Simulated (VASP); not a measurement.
## Tl2CuAgTe4: formation energy of a point defect

Wanted: what a point defect costs in Tl2CuAgTe4 and how the lattice relaxes round it. The cell takes the structure of TlAgTe2 from the COD database, with elements swapped. The cell is invented: it takes the structure of COD entry 1509558, TlAgTe2 (space group 119 there), with some of its atoms replaced by other elements, volume scaled by an estimate. It may not be a known or stable phase.

Calculated with VASP 6.6.1; PBE, no spin polarisation; plane waves and PAW (Tl, Te, Ag, Cu), in the first sound run; inputs show where later runs differ.

**1. The host crystal**

It takes space group P-4m2 (No. 115, tetragonal). The conventional cell has a = 3.880 Å, b = 3.880 Å, c = 15.065 Å, α = 90.00°, β = 90.00°, γ = 90.00°. Nearest to Tl lie 8 Te at 3.38 Å. Nearest to Te lie 2 Ag at 2.64 Å and 4 Tl at 3.38 Å. Te has 2 Cu at 2.64 Å and 4 Tl at 3.38 Å nearest. Ag has 4 Te at 2.64 Å nearest. Cu has 4 Te at 2.64 Å nearest. It derives from TlAgTe2. It takes the structure of COD entry 1509558, TlAgTe2 (space group 119 there), with some of its atoms replaced by other elements, volume scaled by an estimate. Farther neighbours and most contacts between anions are not listed.

Coordinates:

```
Tl Te Ag Cu
1.0
     3.88009    0.00000    0.00000
     0.00000    3.88009    0.00000
     0.00000    0.00000   15.06503
Tl Te Ag Cu
2 4 1 1
Direct
  0.00000 0.50000 0.25000
  0.50000 0.00000 0.75000
  0.00000 0.50000 0.61900
  0.50000 0.00000 0.11900
  0.00000 0.50000 0.88100
  0.50000 0.00000 0.38100
  0.00000 0.00000 0.50000
  0.50000 0.50000 0.00000
```

**2. The host at zero pressure**

The later steps need the crystal at this functional's own lattice; a raised cutoff keeps the stress reliable while the cell changes.

INCAR

```
SYSTEM = Tl2CuAgTe4
PREC = Accurate
ENCUT = 390
EDIFF = 1E-06
NELM = 120
ISMEAR = 0
SIGMA = 0.05
LREAL = .FALSE.
ALGO = Normal
GGA = PE
NBANDS = 34
LORBIT = 11
LWAVE = .FALSE.
LCHARG = .FALSE.
IBRION = 2
NSW = 40
ISIF = 3
EDIFFG = -0.02
POTIM = 0.4
```

POSCAR

```
Tl2CuAgTe4
1.0
    3.8800870000      0.0000000000      0.0000000000
    0.0000000000      3.8800870000      0.0000000000
    0.0000000000      0.0000000000     15.0650300000
Tl Te Ag Cu
2 4 1 1
Direct
    0.0000000000      0.5000000000      0.2500000000
    0.5000000000      0.0000000000      0.7500000000
    0.0000000000      0.5000000000      0.6190000000
    0.5000000000      0.0000000000      0.1190000000
    0.0000000000      0.5000000000      0.8810000000
    0.5000000000      0.0000000000      0.3810000000
    0.0000000000      0.0000000000      0.5000000000
    0.5000000000      0.5000000000      0.0000000000
```

KPOINTS

```
Automatic mesh
0
Gamma
5 5 2
0 0 0
```

The projector-augmented-wave data sets are Tl, Te, Ag and Cu (PBE family, release 64).

Started as:

```bash
$ export OMP_NUM_THREADS=8
$ mpirun -np 1 vasp_std
```

Output:

```text
[banner, memory and clock lines left out]
running    1 mpi-ranks, on    1 nodes
 distrk:  each k-point on    1 cores,    1 groups
 distr:  one band on    1 cores,    1 groups
 Offloading initialized ...    1 GPUs detected
 POSCAR found type information on POSCAR TlTeAgCu
 POSCAR found :  4 types and       8 ions
 LDA part: xc-table for (Slater+PW92), standard interpolation
 POSCAR, INCAR and KPOINTS ok, starting setup
 FFT: planning ... GRIDC
 FFT: planning ... GRID_SOFT
 FFT: planning ... GRID
 WAVECAR not read
 entering main loop
       N       E                     dE             d eps       ncg     rms          rms(c)
DAV:   1     0.342806074567E+03    0.34281E+03   -0.15736E+04   816   0.106E+03
DAV:   2     0.687184591866E+01   -0.33593E+03   -0.32288E+03   950   0.250E+02
DAV:   3    -0.238574882027E+02   -0.30729E+02   -0.29485E+02  1006   0.850E+01
DAV:   4    -0.253896599697E+02   -0.15322E+01   -0.15176E+01  1158   0.210E+01
DAV:   5    -0.254352858642E+02   -0.45626E-01   -0.45599E-01  1208   0.366E+00    0.188E+01
DAV:   6    -0.332145544045E+02   -0.77793E+01   -0.10423E+02  1120   0.223E+02    0.173E+01
DAV:   7    -0.247530080309E+02    0.84615E+01   -0.23878E+01  1190   0.833E+01    0.103E+01
DAV:   8    -0.235816960635E+02    0.11713E+01   -0.63906E+00  1202   0.400E+01    0.533E+00
DAV:   9    -0.236894513844E+02   -0.10776E+00   -0.36722E+00  1280   0.473E+01    0.602E+00
DAV:  10    -0.235173572313E+02    0.17209E+00   -0.45762E+00  1126   0.437E+01    0.277E+00
DAV:  11    -0.234110616635E+02    0.10630E+00   -0.46132E-01  1088   0.194E+01    0.827E-01
DAV:  12    -0.234287000239E+02   -0.17638E-01   -0.14244E-01  1270   0.501E+00    0.115E+00
DAV:  13    -0.234407532735E+02   -0.12053E-01   -0.17721E-02  1292   0.194E+00    0.140E+00
DAV:  14    -0.234249513987E+02    0.15802E-01   -0.15952E-02  1084   0.316E+00    0.732E-01
DAV:  15    -0.234177420929E+02    0.72093E-02   -0.25048E-02  1262   0.348E+00    0.257E-01
DAV:  16    -0.234181359383E+02   -0.39385E-03   -0.43175E-03   938   0.283E-01    0.290E-01
DAV:  17    -0.234182006575E+02   -0.64719E-04   -0.91674E-05  1260   0.124E-01    0.265E-01
DAV:  18    -0.234182383229E+02   -0.37665E-04   -0.35225E-05  1252   0.852E-02    0.208E-01
DAV:  19    -0.234181875958E+02    0.50727E-04   -0.26983E-04  1164   0.183E-01    0.204E-01
DAV:  20    -0.234181692390E+02    0.18357E-04   -0.47436E-05  1188   0.498E-02    0.230E-01
DAV:  21    -0.234180934416E+02    0.75797E-04   -0.40034E-05  1202   0.165E-01    0.193E-01
DAV:  22    -0.234180078322E+02    0.85609E-04   -0.16823E-04  1226   0.278E-01    0.824E-02
DAV:  23    -0.234180077412E+02    0.91016E-07   -0.48078E-05  1212   0.481E-02    0.538E-02
DAV:  24    -0.234180038321E+02    0.39090E-05   -0.50852E-06   980   0.350E-02    0.232E-02
DAV:  25    -0.234180045612E+02   -0.72901E-06   -0.15163E-06   468   0.831E-03
   1 F= -.23418005E+02 E0= -.23414577E+02  d E =-.234180E+02
 curvature:   0.00 expect dE= 0.000E+00 dE for cont linesearch  0.000E+00
 trial: gam= 0.00000 g(F)=  0.828E-01 g(S)=  0.250E+00 ort = 0.000E+00 (trialstep = 0.100E+01)
 search vector abs. value=  0.333E+00
 bond charge predicted
       N       E                     dE             d eps       ncg     rms          rms(c)
DAV:   1    -0.246761853722E+02   -0.12582E+01   -0.22725E+01   958   0.639E+01    0.774E+00
DAV:   2    -0.242903537695E+02    0.38583E+00   -0.74511E+00  1006   0.624E+01    0.787E+00
DAV:   3    -0.240875804882E+02    0.20277E+00   -0.95083E+00  1096   0.608E+01    0.489E+00
DAV:   4    -0.237758011226E+02    0.31178E+00   -0.73013E-01  1256   0.187E+01    0.317E+00
DAV:   5    -0.236856987299E+02    0.90102E-01   -0.29793E-01  1204   0.952E+00    0.194E+00
DAV:   6    -0.236475452172E+02    0.38154E-01   -0.41324E-01  1224   0.134E+01    0.831E-01
DAV:   7    -0.236384684644E+02    0.90768E-02   -0.94805E-02  1288   0.520E+00    0.280E-01
DAV:   8    -0.236392081979E+02   -0.73973E-03   -0.44610E-03  1120   0.616E-01    0.271E-01
DAV:   9    -0.236388264942E+02    0.38170E-03   -0.49572E-04  1222   0.436E-01    0.213E-01
DAV:  10    -0.236384762943E+02    0.35020E-03   -0.16588E-03  1240   0.875E-01    0.631E-02
DAV:  11    -0.236384928993E+02   -0.16605E-04   -0.37971E-04  1154   0.165E-01    0.422E-02
DAV:  12    -0.236384865440E+02    0.63553E-05   -0.63772E-05  1180   0.147E-01    0.335E-02
DAV:  13    -0.236384856215E+02    0.92254E-06   -0.10205E-05   864   0.151E-02    0.271E-02
DAV:  14    -0.236384855814E+02    0.40086E-07   -0.41349E-07   444   0.409E-03
   2 F= -.23638486E+02 E0= -.23632965E+02  d E =-.220481E+00
[... from here on, the cycles between the ionic steps are left out ...]
   3 F= -.23671054E+02 E0= -.23668365E+02  d E =-.253050E+00
   4 F= -.23689322E+02 E0= -.23685813E+02  d E =-.271318E+00
   5 F= -.23867914E+02 E0= -.23864988E+02  d E =-.178592E+00
   6 F= -.23990013E+02 E0= -.23987023E+02  d E =-.300691E+00
   7 F= -.23908372E+02 E0= -.23904541E+02  d E =-.219050E+00
   8 F= -.24006834E+02 E0= -.24004583E+02  d E =-.317512E+00
   9 F= -.24008225E+02 E0= -.24006362E+02  d E =-.318903E+00
  10 F= -.24031270E+02 E0= -.24029075E+02  d E =-.230448E-01
  11 F= -.24048028E+02 E0= -.24045331E+02  d E =-.398033E-01
  12 F= -.24048624E+02 E0= -.24046041E+02  d E =-.403990E-01
  13 F= -.24057700E+02 E0= -.24055277E+02  d E =-.907577E-02
  14 F= -.24058050E+02 E0= -.24055695E+02  d E =-.942611E-02
  15 F= -.24058043E+02 E0= -.24055678E+02  d E =-.941905E-02
  16 F= -.24061695E+02 E0= -.24059163E+02  d E =-.365188E-02
  17 F= -.24066749E+02 E0= -.24063772E+02  d E =-.870662E-02
  18 F= -.24066764E+02 E0= -.24063763E+02  d E =-.872072E-02
 curvature:  -4.73 expect dE=-0.850E-03 dE for cont linesearch -0.424E-06
 trial: gam=-0.04417 g(F)=  0.791E-04 g(S)=  0.101E-03 ort =-0.172E-04 (trialstep = 0.277E+01)
 search vector abs. value=  0.188E-03
 bond charge predicted
       N       E                     dE             d eps       ncg     rms          rms(c)
DAV:   1    -0.240694301579E+02   -0.26663E-02   -0.63637E-02   958   0.269E+00    0.384E-01
DAV:   2    -0.240688850959E+02    0.54506E-03   -0.24139E-02  1024   0.392E+00    0.291E-01
DAV:   3    -0.240673326309E+02    0.15525E-02   -0.10181E-02  1064   0.300E+00    0.137E-01
DAV:   4    -0.240671549762E+02    0.17765E-03   -0.10117E-03  1254   0.593E-01    0.722E-02
DAV:   5    -0.240671022713E+02    0.52705E-04   -0.30176E-04  1054   0.121E-01    0.412E-02
DAV:   6    -0.240670839336E+02    0.18338E-04   -0.11756E-04  1166   0.207E-01    0.134E-02
DAV:   7    -0.240670844581E+02   -0.52449E-06   -0.16611E-05  1200   0.357E-02    0.101E-02
DAV:   8    -0.240670842501E+02    0.20794E-06   -0.11258E-06   442   0.133E-02
  19 F= -.24067084E+02 E0= -.24064150E+02  d E =-.320679E-03
 trial-energy change:   -0.000321  1 .order   -0.000259   -0.000501   -0.000018
 step:   2.8301(harm=  2.8741)  dis= 0.00199  next Energy=   -24.067084 (dE=-0.321E-03)
 reached required accuracy - stopping structural energy minimisation
```

Elapsed: 2.7 min, on 1 × NVIDIA H100 80GB HBM3, 81559 MiB with 1 MPI rank of AMD EPYC 7R13 (Zen 3), shared host; peak memory 1.8 GiB.

The logs omit lines about the potential files and the build; timing stands in the text.

OUTCAR, selected parts (step 2):

```text
ion  position               nearest neighbor table
   1  0.000  0.500  0.250-   4 3.38   6 3.38   4 3.38   6 3.38   4 3.38   6 3.38   4 3.38   6 3.38

  LATTYP: Found a simple tetragonal cell.
 ALAT       =     3.8800870000
 C/A-ratio  =     3.8826526312

 Subroutine GETGRP returns: Found  8 space group operations
 (whereof  8 operations were pure point group operations)

The static configuration has the point symmetry D_2d.

 Found     12 irreducible k-points:

   k-points           NKPTS =     12   k-points in BZ     NKDIM =     12   number of bands    NBANDS=     34

   dimension x,y,z NGX =    28 NGY =   28 NGZ =   98
   dimension x,y,z NGXF=    56 NGYF=   56 NGZF=  196

   ENCUT  =  390.0 eV  28.66 Ry    5.35 a.u.   6.25  6.25 24.26*2*pi/ulx,y,z

   NELECT =      52.0000    total number of electrons

 k-points in reciprocal lattice and weights: Automatic mesh
   0.00000000  0.00000000  0.00000000       0.020
   0.20000000  0.00000000  0.00000000       0.080
   0.40000000  0.00000000  0.00000000       0.080
   0.20000000  0.20000000  0.00000000       0.080
   0.40000000  0.20000000  0.00000000       0.160
   0.40000000  0.40000000  0.00000000       0.080
   0.00000000  0.00000000  0.50000000       0.020
   0.20000000  0.00000000  0.50000000       0.080
   0.40000000  0.00000000  0.50000000       0.080
   0.20000000  0.20000000  0.50000000       0.080
   0.40000000  0.20000000  0.50000000       0.160
   0.40000000  0.40000000  0.50000000       0.080

 average (electrostatic) potential at core
       1 -40.1482       2 -40.1482       3 -89.3456       4 -89.2723       5 -89.2723
       6 -89.3456       7 -73.7477       8 -65.9982

 E-fermi :   5.0054

 k-point     1 :       0.0000    0.0000    0.0000
  band No.  band energies     occupation
    ...
     17       2.7704      2.00000
     18       2.8625      2.00000
     19       3.2478      2.00000
     20       4.9780      1.56149
     21       4.9780      1.56149
     22       5.0527      0.18068
     23       5.3119      0.00000
     24       5.3119      0.00000
     25       5.7639      0.00000
     26       5.7639      0.00000
    ...

 k-point     2 :       0.2000    0.0000    0.0000
  band No.  band energies     occupation
    ...
     20       3.3192      2.00000
     21       3.7358      2.00000
     22       4.0109      2.00000
     23       4.9278      1.97174
     24       4.9848      1.43991
     25       5.3187      0.00000
     26       5.5855      0.00000
     27       5.9848      0.00000
     28       6.2842      0.00000
     29       7.6487      0.00000
    ...

 k-point     3 :       0.4000    0.0000    0.0000
  band No.  band energies     occupation
    ...
     20       2.7276      2.00000
     21       2.9468      2.00000
     22       3.3258      2.00000
     23       3.7704      2.00000
     24       4.4175      2.00000
     25       6.0215      0.00000
     26       6.1399      0.00000
     27       6.2104      0.00000
     28       6.3496      0.00000
     29       6.4427      0.00000
    ...

  Total        0.1262762      0.1262762      0.0184711      0.0000000     -0.0000000      0.0000000
  in kB        0.8701541      0.8701541      0.1272821      0.0000000     -0.0000000      0.0000000
  external PRESSURE =       0.6225301 kB  Pullay stress =       0.0000000 kB

  energy-cutoff  :      390.00
  volume of cell :      232.51
      direct lattice vectors                 reciprocal lattice vectors
     3.659707061 -0.000000000  0.000000000     0.273245914 -0.000000000  0.000000000
     0.000000000  3.659707061  0.000000000    -0.000000000  0.273245914  0.000000000
    -0.000000000 -0.000000000 17.359742859    -0.000000000 -0.000000000  0.057604540

 POSITION                                       TOTAL-FORCE (eV/Angst)
 -----------------------------------------------------------------------------------
     -0.00000      1.82985      4.19894         0.000000      0.000000     -0.005996
      1.82985     -0.00000     13.16081        -0.000000     -0.000000      0.005996
     -0.00000      1.82985     10.80774        -0.000000     -0.000000      0.017882
      1.82985     -0.00000      1.81619        -0.000000     -0.000000      0.002142
     -0.00000      1.82985     15.54355         0.000000      0.000000     -0.002142
      1.82985     -0.00000      6.55200         0.000000      0.000000     -0.017882
     -0.00000     -0.00000      8.67987        -0.000000     -0.000000      0.000000
      1.82985      1.82985      0.00000        -0.000000     -0.000000      0.000000
 -----------------------------------------------------------------------------------
    total drift:                                0.000000      0.000000      0.000000

  FREE ENERGIE OF THE ION-ELECTRON SYSTEM (eV)
  ---------------------------------------------------
  free  energy   TOTEN  =       -24.0670842501 eV

  energy  without entropy=      -24.0612150170  energy(sigma->0) =      -24.06414963

 reached required accuracy - stopping structural energy minimisation

 total charge
# of ion       s       p       d       tot
------------------------------------------
    1        1.697   0.435   0.081   2.213
    2        1.697   0.435   0.081   2.213
    3        1.407   1.862   0.029   3.298
    4        1.398   1.895   0.035   3.328
    5        1.398   1.895   0.035   3.328
    6        1.407   1.862   0.029   3.298
    7        0.370   0.251   9.199   9.820
    8        0.410   0.313   9.207   9.930
--------------------------------------------------
tot          9.785   8.947  18.697  37.428

[... 3 further parts left out ...]
```

This run has no spin polarisation, so a moment on Cu, if there is one, isn't seen. The k-mesh is coarse for a metal. LASPH is off, so gradient terms of the non-spherical density inside the spheres are left out; for open d or f shells this can shift gaps and moments. The data set Tl keeps the semicore shell frozen, which is cheaper and a little less accurate. The run keeps the 8 symmetry operations of its start, so it cannot find a distortion of lower symmetry.

Relaxation path:

| step | energy less that of the first step (eV) | largest force (eV/Å) | pressure (GPa) | volume (Å³) |
| --- | --- | --- | --- | --- |
| 1 | 0.0000 | 0.8735 | 2.24 | 226.81 |
| 2 | -0.2205 | 0.7595 | -0.13 | 237.32 |
| 3 | -0.2530 | 0.6379 | -2.42 | 251.49 |
| 4 | -0.2713 | 0.6665 | -1.69 | 245.93 |
| 5 | -0.4499 | 0.4440 | -1.33 | 242.36 |
| 6 | -0.5720 | 0.2929 | -0.64 | 237.49 |
| 7 | -0.4904 | 0.6722 | 1.70 | 226.78 |
| 8 | -0.5888 | 0.3621 | -0.02 | 233.96 |
| 9 | -0.5902 | 0.3576 | -0.13 | 234.72 |
| 10 | -0.6133 | 0.2693 | 0.08 | 233.49 |
| 11 | -0.6300 | 0.1649 | 0.43 | 231.51 |
| 12 | -0.6306 | 0.1414 | 0.56 | 231.05 |
| 13 | -0.6397 | 0.1293 | -0.24 | 234.80 |
| 14 | -0.6400 | 0.1273 | -0.07 | 234.17 |
| 15 | -0.6400 | 0.1278 | -0.13 | 234.28 |
| 16 | -0.6437 | 0.1010 | -0.13 | 233.96 |
| 17 | -0.6487 | 0.0250 | -0.06 | 233.00 |
| 18 | -0.6488 | 0.0213 | -0.03 | 232.94 |
| 19 | -0.6491 | 0.0179 | 0.06 | 232.51 |

| cell as run | before | after | change |
| --- | --- | --- | --- |
| a (Å) | 3.880 | 3.660 | -5.7 % |
| b (Å) | 3.880 | 3.660 | -5.7 % |
| c (Å) | 15.065 | 17.360 | +15.2 % |
| volume (Å³/atom) | 28.35 | 29.06 | +2.5 % |

The atoms that moved most (Å, as changes of fractional coordinates times the final cell):

| atom | dx | dy | dz | length |
| --- | --- | --- | --- | --- |
| Te5 | 0.000 | 0.000 | 0.250 | 0.250 |
| Te4 | 0.000 | 0.000 | -0.250 | 0.250 |
| Tl2 | 0.000 | 0.000 | 0.141 | 0.141 |
| Tl1 | 0.000 | 0.000 | -0.141 | 0.141 |
| Te6 | 0.000 | 0.000 | -0.062 | 0.062 |
| Te3 | 0.000 | 0.000 | 0.062 | 0.062 |

The relaxed structure:

```cif
data_structure
_symmetry_space_group_name_H-M 'P 1'
_symmetry_Int_Tables_number 1
_cell_length_a 3.6597
_cell_length_b 3.6597
_cell_length_c 17.3597
_cell_angle_alpha 90.000
_cell_angle_beta 90.000
_cell_angle_gamma 90.000
_cell_volume 232.51
loop_
_atom_site_label
_atom_site_type_symbol
_atom_site_fract_x
_atom_site_fract_y
_atom_site_fract_z
_atom_site_occupancy
Tl1 Tl 0.00000 0.50000 0.24188 1
Tl2 Tl 0.50000 0.00000 0.75812 1
Te3 Te 0.00000 0.50000 0.62258 1
Te4 Te 0.50000 0.00000 0.10462 1
Te5 Te 0.00000 0.50000 0.89538 1
Te6 Te 0.50000 0.00000 0.37742 1
Ag7 Ag 0.00000 0.00000 0.50000 1
Cu8 Cu 0.50000 0.50000 0.00000 1
```

Numbers from this step:

- electronic cycles: 214
- electrons: 52
- free energy (TOTEN): -24.07 eV
- energy at zero smearing: -24.06 eV
- Fermi energy: 5.005 eV
- labelled metallic, from the levels on this mesh: yes

The run ended after 19 ionic steps, 0.649 eV below its first step, once forces and stress met EDIFFG = -0.02.

(Part 1 of 4 ends here.)

[Lines on the potential files, build, host, timing and source positions are cut from VASP's logs without a mark.]

[Logs are printed without paths, hosts, clocks, repeated set-up lines and the standing remarks that a program may print on its own settings, such as how far it seeks lower states.]

[Hosts, paths, dates, database ids (printed as entryN), source tags and the programs' standing remarks are cut or masked in the printed files.]

[In band tables of VASP the shares of atoms and orbitals are scaled to a sum of 1 inside the atoms' spheres.]

[Runs that stopped without an error message from VASP are left out.]
